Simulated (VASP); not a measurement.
# What goes wrong when the gap of LaCuSeO is computed with a bad input, part 2 of 2

Some runs for the gap of LaCuSeO get a fault in the input on purpose. Which of them show, and how? The starting structure is a measured crystal structure from the Crystallography Open Database. The atoms were first relaxed with LDA in that cell, in a run that isn't shown, and the relaxed structure is the one below.

VASP 6.6.1.

Results so far: reference 1.419 eV; one electron missing no gap to read.

### Step 4. Bands with a wide metal-type smearing

Level of this step: LDA; plane waves and PAW (La, Se, Cu, O) (VASP).

A slip made on purpose: a wide metal-type smearing. Against step 2 the input has ISMEAR = 1 and SIGMA = 1 (also changed: NELM).

Contents of INCAR:

```
SYSTEM = LaCuSeO
PREC = Accurate
ENCUT = 460
EDIFF = 1E-06
NELM = 60
ISMEAR = 1
SIGMA = 1
LREAL = .FALSE.
ALGO = Normal
GGA = CA
NBANDS = 54
LASPH = .TRUE.
LORBIT = 11
LWAVE = .FALSE.
LCHARG = .FALSE.
KPAR = 8
```

Contents of POSCAR:

```
LaCuSeO
1.0
    4.0671200000      0.0000000000      0.0000000000
    0.0000000000      4.0671200000      0.0000000000
    0.0000000000      0.0000000000      8.7975000000
La Se Cu O
2 2 2 2
Direct
    0.0000000000      0.5000000000      0.8615238385
    0.5000000000      0.0000000000      0.1384761615
    0.0000000000      0.5000000000      0.3353802101
    0.5000000000      0.0000000000      0.6646197899
    0.0000000000      0.0000000000      0.5000000000
    0.5000000000      0.5000000000      0.5000000000
    0.0000000000      0.0000000000      0.0000000000
    0.5000000000      0.5000000000      0.0000000000
```

Contents of KPOINTS:

```
Automatic mesh
0
Gamma
6 6 4
0 0 0
```

Contents of KPOINTS_OPT:

```
Line mode
8
Line-mode
Reciprocal
  0.00000000   0.00000000   0.00000000 GAMMA
  0.00000000   0.50000000   0.00000000 X

  0.00000000   0.50000000   0.00000000 X
  0.50000000   0.50000000   0.00000000 M

  0.50000000   0.50000000   0.00000000 M
  0.00000000   0.00000000   0.00000000 GAMMA

  0.00000000   0.00000000   0.00000000 GAMMA
  0.00000000   0.00000000   0.50000000 Z

  0.00000000   0.00000000   0.50000000 Z
  0.00000000   0.50000000   0.50000000 R

  0.00000000   0.50000000   0.50000000 R
  0.50000000   0.50000000   0.50000000 A

  0.50000000   0.50000000   0.50000000 A
  0.00000000   0.00000000   0.50000000 Z

  0.00000000   0.50000000   0.00000000 X
  0.00000000   0.50000000   0.50000000 R

  0.50000000   0.50000000   0.00000000 M
  0.50000000   0.50000000   0.50000000 A
```

The projector-augmented-wave data sets are La, Se, Cu and O (LDA family, release 64).

Launch:

```
> mpirun -np 8 vasp_std
```

Output:

```text
[... set-up lines as in an earlier step ...]
 entering main loop
       N       E                     dE             d eps       ncg     rms          rms(c)
DAV:   1     0.698049059216E+03    0.69805E+03   -0.22582E+04  3378   0.171E+03
DAV:   2     0.119109302578E+03   -0.57894E+03   -0.50228E+03  3502   0.353E+02
DAV:   3    -0.434894201258E+02   -0.16260E+03   -0.14613E+03  4104   0.193E+02
DAV:   4    -0.653277161826E+02   -0.21838E+02   -0.20421E+02  5184   0.738E+01
[...]
DAV:  34    -0.561349807041E+02    0.32778E-05   -0.19340E-06  3552   0.127E-02    0.148E-02
DAV:  35    -0.561349778526E+02    0.28515E-05   -0.10025E-05  5106   0.287E-02    0.322E-03
DAV:  36    -0.561349780705E+02   -0.21796E-06   -0.15142E-06  2322   0.739E-03
   1 F= -.56134978E+02 E0= -.56556294E+02  d E =0.126395E+01
 Start KPOINTS_OPT (optional k-point list driver)
k-point batch [1-30\72]
       N       E                     dE             ncg
DAV:   1     0.187551679465E+05   -0.13425E+05     3392
DAV:   2     0.193418977303E+04   -0.16821E+05     3432
DAV:   3    -0.240545149229E+04   -0.43396E+04     3874
DAV:   4    -0.310511893564E+04   -0.69967E+03     5196
[...]
DAV:  10    -0.314692795423E+04   -0.28448E-04     4640
DAV:  11    -0.314692795527E+04   -0.10437E-05     2416
DAV:  12    -0.314692795555E+04   -0.28084E-06     2160
[...]
k-point batch [61-72\72]
       N       E                     dE             ncg
DAV:   1     0.364323153911E+05   -0.16846E+05     1324
DAV:   2     0.297924055614E+05   -0.66399E+04     1400
DAV:   3     0.280641398610E+05   -0.17283E+04     1484
DAV:   4     0.277689934020E+05   -0.29515E+03     2098
[...]
DAV:   9     0.277517395444E+05   -0.11046E-03     2312
DAV:  10     0.277517395383E+05   -0.60648E-05     1952
DAV:  11     0.277517395382E+05   -0.18059E-06      904
```

Wall time 60 s (8 MPI ranks of Intel Xeon 6975P-C (Granite Rapids), shared host); peak memory 3.6 GiB.

From OUTCAR (step 4):

```text
  Total       -7.3026108     -7.3026108     -5.8728351      0.0000000      0.0000000      0.0000000
  in kB      -80.3998967    -80.3998967    -64.6584283      0.0000000      0.0000000      0.0000000
  external PRESSURE =     -75.1527405 kB  Pullay stress =       0.0000000 kB

 POSITION                                       TOTAL-FORCE (eV/Angst)
 -----------------------------------------------------------------------------------
      0.00000      2.03356      7.57926        -0.000000      0.000000     -0.094247
      2.03356      0.00000      1.21824        -0.000000     -0.000000      0.094247
      0.00000      2.03356      2.95051         0.000000      0.000000     -0.179713
      2.03356      0.00000      5.84699        -0.000000     -0.000000      0.179713
      0.00000      0.00000      4.39875        -0.000000     -0.000000     -0.000000
      2.03356      2.03356      4.39875         0.000000     -0.000000     -0.000000
      0.00000      0.00000      0.00000        -0.000000      0.000000     -0.000000
      2.03356      2.03356      0.00000        -0.000000     -0.000000     -0.000000
 -----------------------------------------------------------------------------------
    total drift:                                0.000000      0.000000      0.000000

  FREE ENERGIE OF THE ION-ELECTRON SYSTEM (eV)
  ---------------------------------------------------
  free  energy   TOTEN  =       -56.1349780705 eV

  energy  without entropy=      -57.3989253081  energy(sigma->0) =      -56.55629382

[... 2 parts as in an earlier step ...]

[... 1 further part left out ...]
[key lines of the parts left out:]
E-fermi :   8.1602
```

With a wide metal-type smearing the gap is 1.192 eV, -0.228 eV from the reference.

### Step 5. Bands with no empty bands

A slip made on purpose: no empty bands. Against step 2 the input has NBANDS = 34 and no band path (also changed: NELM).

INCAR, as its differences from that of step 4:

```diff
@@ -5,4 +5,4 @@
 NELM = 60
-ISMEAR = 1
-SIGMA = 1
+ISMEAR = 0
+SIGMA = 0.03
 LREAL = .FALSE.
@@ -10,3 +10,3 @@
 GGA = CA
-NBANDS = 54
+NBANDS = 34
 LASPH = .TRUE.
```

POSCAR is that of step 4.

KPOINTS is that of step 4.

Launch:

```
> mpirun -np 8 vasp_std
```

Output:

```text
[... set-up lines as in an earlier step ...]
 entering main loop
       N       E                     dE             d eps       ncg     rms          rms(c)
DAV:   1     0.710234538951E+03    0.71023E+03   -0.25158E+04  2040   0.273E+03
DAV:   2     0.161533418231E+03   -0.54870E+03   -0.54870E+03  2704   0.529E+02
DAV:   3    -0.179310877616E+02   -0.17946E+03   -0.17946E+03  3506   0.287E+02
DAV:   4    -0.563916089216E+02   -0.38461E+02   -0.38461E+02  3736   0.133E+02
[...]
DAV:  36    -0.567781378482E+02    0.50020E-04   -0.21253E-04  3626   0.209E-01    0.195E-02
DAV:  37    -0.567781407405E+02   -0.28922E-05   -0.93090E-05  3890   0.586E-02    0.124E-02
DAV:  38    -0.567781405325E+02    0.20798E-06   -0.59302E-06  2096   0.218E-02
 -----------------------------------------------------------------------------
|                                                                             |
|           W    W    AA    RRRRR   N    N  II  N    N   GGGG   !!!           |
|           W    W   A  A   R    R  NN   N  II  NN   N  G    G  !!!           |
|           W    W  A    A  R    R  N N  N  II  N N  N  G       !!!           |
|           W WW W  AAAAAA  RRRRR   N  N N  II  N  N N  G  GGG   !            |
|           WW  WW  A    A  R   R   N   NN  II  N   NN  G    G                |
|           W    W  A    A  R    R  N    N  II  N    N   GGGG   !!!           |
|                                                                             |
|     Your highest band is occupied at some k-points! Unless you are          |
|     performing a calculation for an insulator or semiconductor, without     |
|     unoccupied bands, you have included TOO FEW BANDS!! Please increase     |
|     the parameter NBANDS in file INCAR to ensure that the highest band      |
|     is unoccupied at all k-points. It is always recommended to include      |
|     a few unoccupied bands to accelerate the convergence of                 |
|     molecular-dynamics runs (even for insulators or semiconductors),        |
|     since the presence of unoccupied bands improves wavefunction            |
|     prediction and helps to suppress 'band-crossings'.                      |
|                                                                             |
 -----------------------------------------------------------------------------

   1 F= -.56778141E+02 E0= -.56778141E+02  d E =-.624619E-24
```

Elapsed: 28 s, on 8 MPI ranks; peak memory 2.5 GiB; 3.6 min of CPU time.

From OUTCAR (step 5):

```text
  Total       -5.8743776     -5.8743776     -4.9990045      0.0000000      0.0000000     -0.0000000
  in kB      -64.6754101    -64.6754101    -55.0377745      0.0000000      0.0000000     -0.0000000
  external PRESSURE =     -61.4628649 kB  Pullay stress =       0.0000000 kB

 POSITION                                       TOTAL-FORCE (eV/Angst)
 -----------------------------------------------------------------------------------
      0.00000      2.03356      7.57926         0.000000      0.000000      0.008150
      2.03356      0.00000      1.21824        -0.000000      0.000000     -0.008150
      0.00000      2.03356      2.95051         0.000000      0.000000     -0.002740
      2.03356      0.00000      5.84699        -0.000000      0.000000      0.002740
      0.00000      0.00000      4.39875        -0.000000      0.000000      0.000000
      2.03356      2.03356      4.39875        -0.000000      0.000000      0.000000
      0.00000      0.00000      0.00000        -0.000000      0.000000      0.000000
      2.03356      2.03356      0.00000         0.000000      0.000000      0.000000
 -----------------------------------------------------------------------------------
    total drift:                                0.000000      0.000000      0.000000

  FREE ENERGIE OF THE ION-ELECTRON SYSTEM (eV)
  ---------------------------------------------------
  free  energy   TOTEN  =       -56.7781405325 eV

  energy  without entropy=      -56.7781405325  energy(sigma->0) =      -56.77814053

[... 1 part as in an earlier step ...]

[... 2 further parts left out ...]
[key lines of the parts left out:]
E-fermi :   7.0975
```

The run converges, yet it holds no empty band, so no gap can be read from it.

### Step 6. Bands with too few electronic steps

A slip made on purpose: too few electronic steps. Against step 2 the input has NELM = 4.

INCAR, as its differences from that of step 5:

```diff
@@ -4,3 +4,3 @@
 EDIFF = 1E-06
-NELM = 60
+NELM = 4
 ISMEAR = 0
@@ -10,3 +10,3 @@
 GGA = CA
-NBANDS = 34
+NBANDS = 54
 LASPH = .TRUE.
```

POSCAR is that of step 5.

KPOINTS is that of step 5.

KPOINTS_OPT is that of step 4.

Launch:

```
> mpirun -np 8 vasp_std
```

Output:

```text
[... set-up lines as in an earlier step ...]
 entering main loop
       N       E                     dE             d eps       ncg     rms          rms(c)
[... 4 cycles as in an earlier step ...]
 -----------------------------------------------------------------------------
|                                                                             |
|           W    W    AA    RRRRR   N    N  II  N    N   GGGG   !!!           |
|           W    W   A  A   R    R  NN   N  II  NN   N  G    G  !!!           |
|           W    W  A    A  R    R  N N  N  II  N N  N  G       !!!           |
|           W WW W  AAAAAA  RRRRR   N  N N  II  N  N N  G  GGG   !            |
|           WW  WW  A    A  R   R   N   NN  II  N   NN  G    G                |
|           W    W  A    A  R    R  N    N  II  N    N   GGGG   !!!           |
|                                                                             |
|     The electronic self-consistency was not achieved in the given           |
|     number of steps (NELM). The forces and other quantities evaluated       |
|     might not be reliable so examine the results carefully. If you find     |
|     spurious results, we suggest increasing NELM, if you were close to      |
|     convergence or switching to a different ALGO or adjusting the           |
|     density mixing parameters otherwise.                                    |
|                                                                             |
 -----------------------------------------------------------------------------

   1 F= -.64795253E+02 E0= -.64789103E+02  d E =-.122988E-01
 Start KPOINTS_OPT (optional k-point list driver)
k-point batch [1-30\72]
       N       E                     dE             ncg
DAV:   1     0.147623231507E+05   -0.17418E+05     3638
DAV:   2    -0.513278887087E+04   -0.19895E+05     3584
DAV:   3    -0.934292175741E+04   -0.42101E+04     4576
DAV:   4    -0.971182666200E+04   -0.36890E+03     5712
[...]
k-point batch [61-72\72]
       N       E                     dE             ncg
DAV:   1     0.348762402396E+05   -0.18402E+05     1436
DAV:   2     0.270607483184E+05   -0.78155E+04     1432
DAV:   3     0.252923029672E+05   -0.17684E+04     1806
DAV:   4     0.251282898477E+05   -0.16401E+03     2250
```

Elapsed: 14 s, on 8 MPI ranks; peak memory 3.4 GiB.

Parts of OUTCAR (step 6):

```text
  Total     -154.0712774   -154.0712774   -415.9660121     -0.0000000      0.0000000      0.0000000
  in kB    -1696.2857641  -1696.2857641  -4579.6804997     -0.0000000      0.0000000      0.0000000
  external PRESSURE =   -2657.4173426 kB  Pullay stress =       0.0000000 kB

 POSITION                                       TOTAL-FORCE (eV/Angst)
 -----------------------------------------------------------------------------------
      0.00000      2.03356      7.57926         0.000000     -0.000000      2.332580
      2.03356      0.00000      1.21824         0.000000      0.000000     -2.332580
      0.00000      2.03356      2.95051         0.000000      0.000000     -0.491027
      2.03356      0.00000      5.84699        -0.000000     -0.000000      0.491027
      0.00000      0.00000      4.39875         0.000000     -0.000000      0.000000
      2.03356      2.03356      4.39875         0.000000      0.000000      0.000000
      0.00000      0.00000      0.00000         0.000000     -0.000000      0.000000
      2.03356      2.03356      0.00000         0.000000      0.000000      0.000000
 -----------------------------------------------------------------------------------
    total drift:                                0.000000      0.000000      0.000000

  FREE ENERGIE OF THE ION-ELECTRON SYSTEM (eV)
  ---------------------------------------------------
  free  energy   TOTEN  =       -64.7952526339 eV

  energy  without entropy=      -64.7829538234  energy(sigma->0) =      -64.78910323

[... 2 parts as in an earlier step ...]

[... 1 further part left out ...]
[key lines of the parts left out:]
E-fermi :   8.4115
```

The electronic loop didn't reach EDIFF within its 4 cycles (NELM).

### Step 7. All runs side by side

```csv
run,ended,gap (eV),change (eV),core minutes
reference,converged,1.419,-,6.8
one electron missing,converged,none,-,6.13
a wide metal-type smearing,converged,1.192,-0.228,8.0
no empty bands,converged,-,-,3.73
too few electronic steps,not converged,-,-,1.89
```

Core minutes are wall time times ranks of the run shown, on a shared host.

### Step 8. Outcome

| Property | Result |
| --- | --- |
| reference gap | 1.419 eV |
| gap with one electron missing | none to read from the occupations |
| gap with a wide metal-type smearing | 1.192 eV |
| run with no empty bands | converged |
| run with too few electronic steps | not converged |

In words: The run with too few electronic steps didn't converge. The run without empty bands converged, and still can't show a gap. Finished, but with signs in the output that stand out against the reference: one electron missing, with no gap to read, since by its occupations the run counts as a metal (its levels may still leave one) (signs: a warning on the charge density, a stress of up to 18.4 GPa and forces of up to 0.91 eV/Å); a wide metal-type smearing, with the gap changed by -0.23 eV (signs: a stress that differs by up to 1.6 GPa, a large entropy term in the energy and forces of up to 0.18 eV/Å). Further runs on this material are not shown.

[Lines on the potential files, build, host, timing and source positions are cut from VASP's logs without a mark.]

[Logs are printed without paths, hosts, clocks, repeated set-up lines and the standing remarks that a program may print on its own settings, such as how far it seeks lower states.]

[Hosts, paths, dates, database ids (printed as entryN), source tags and the programs' standing remarks are cut or masked in the printed files.]
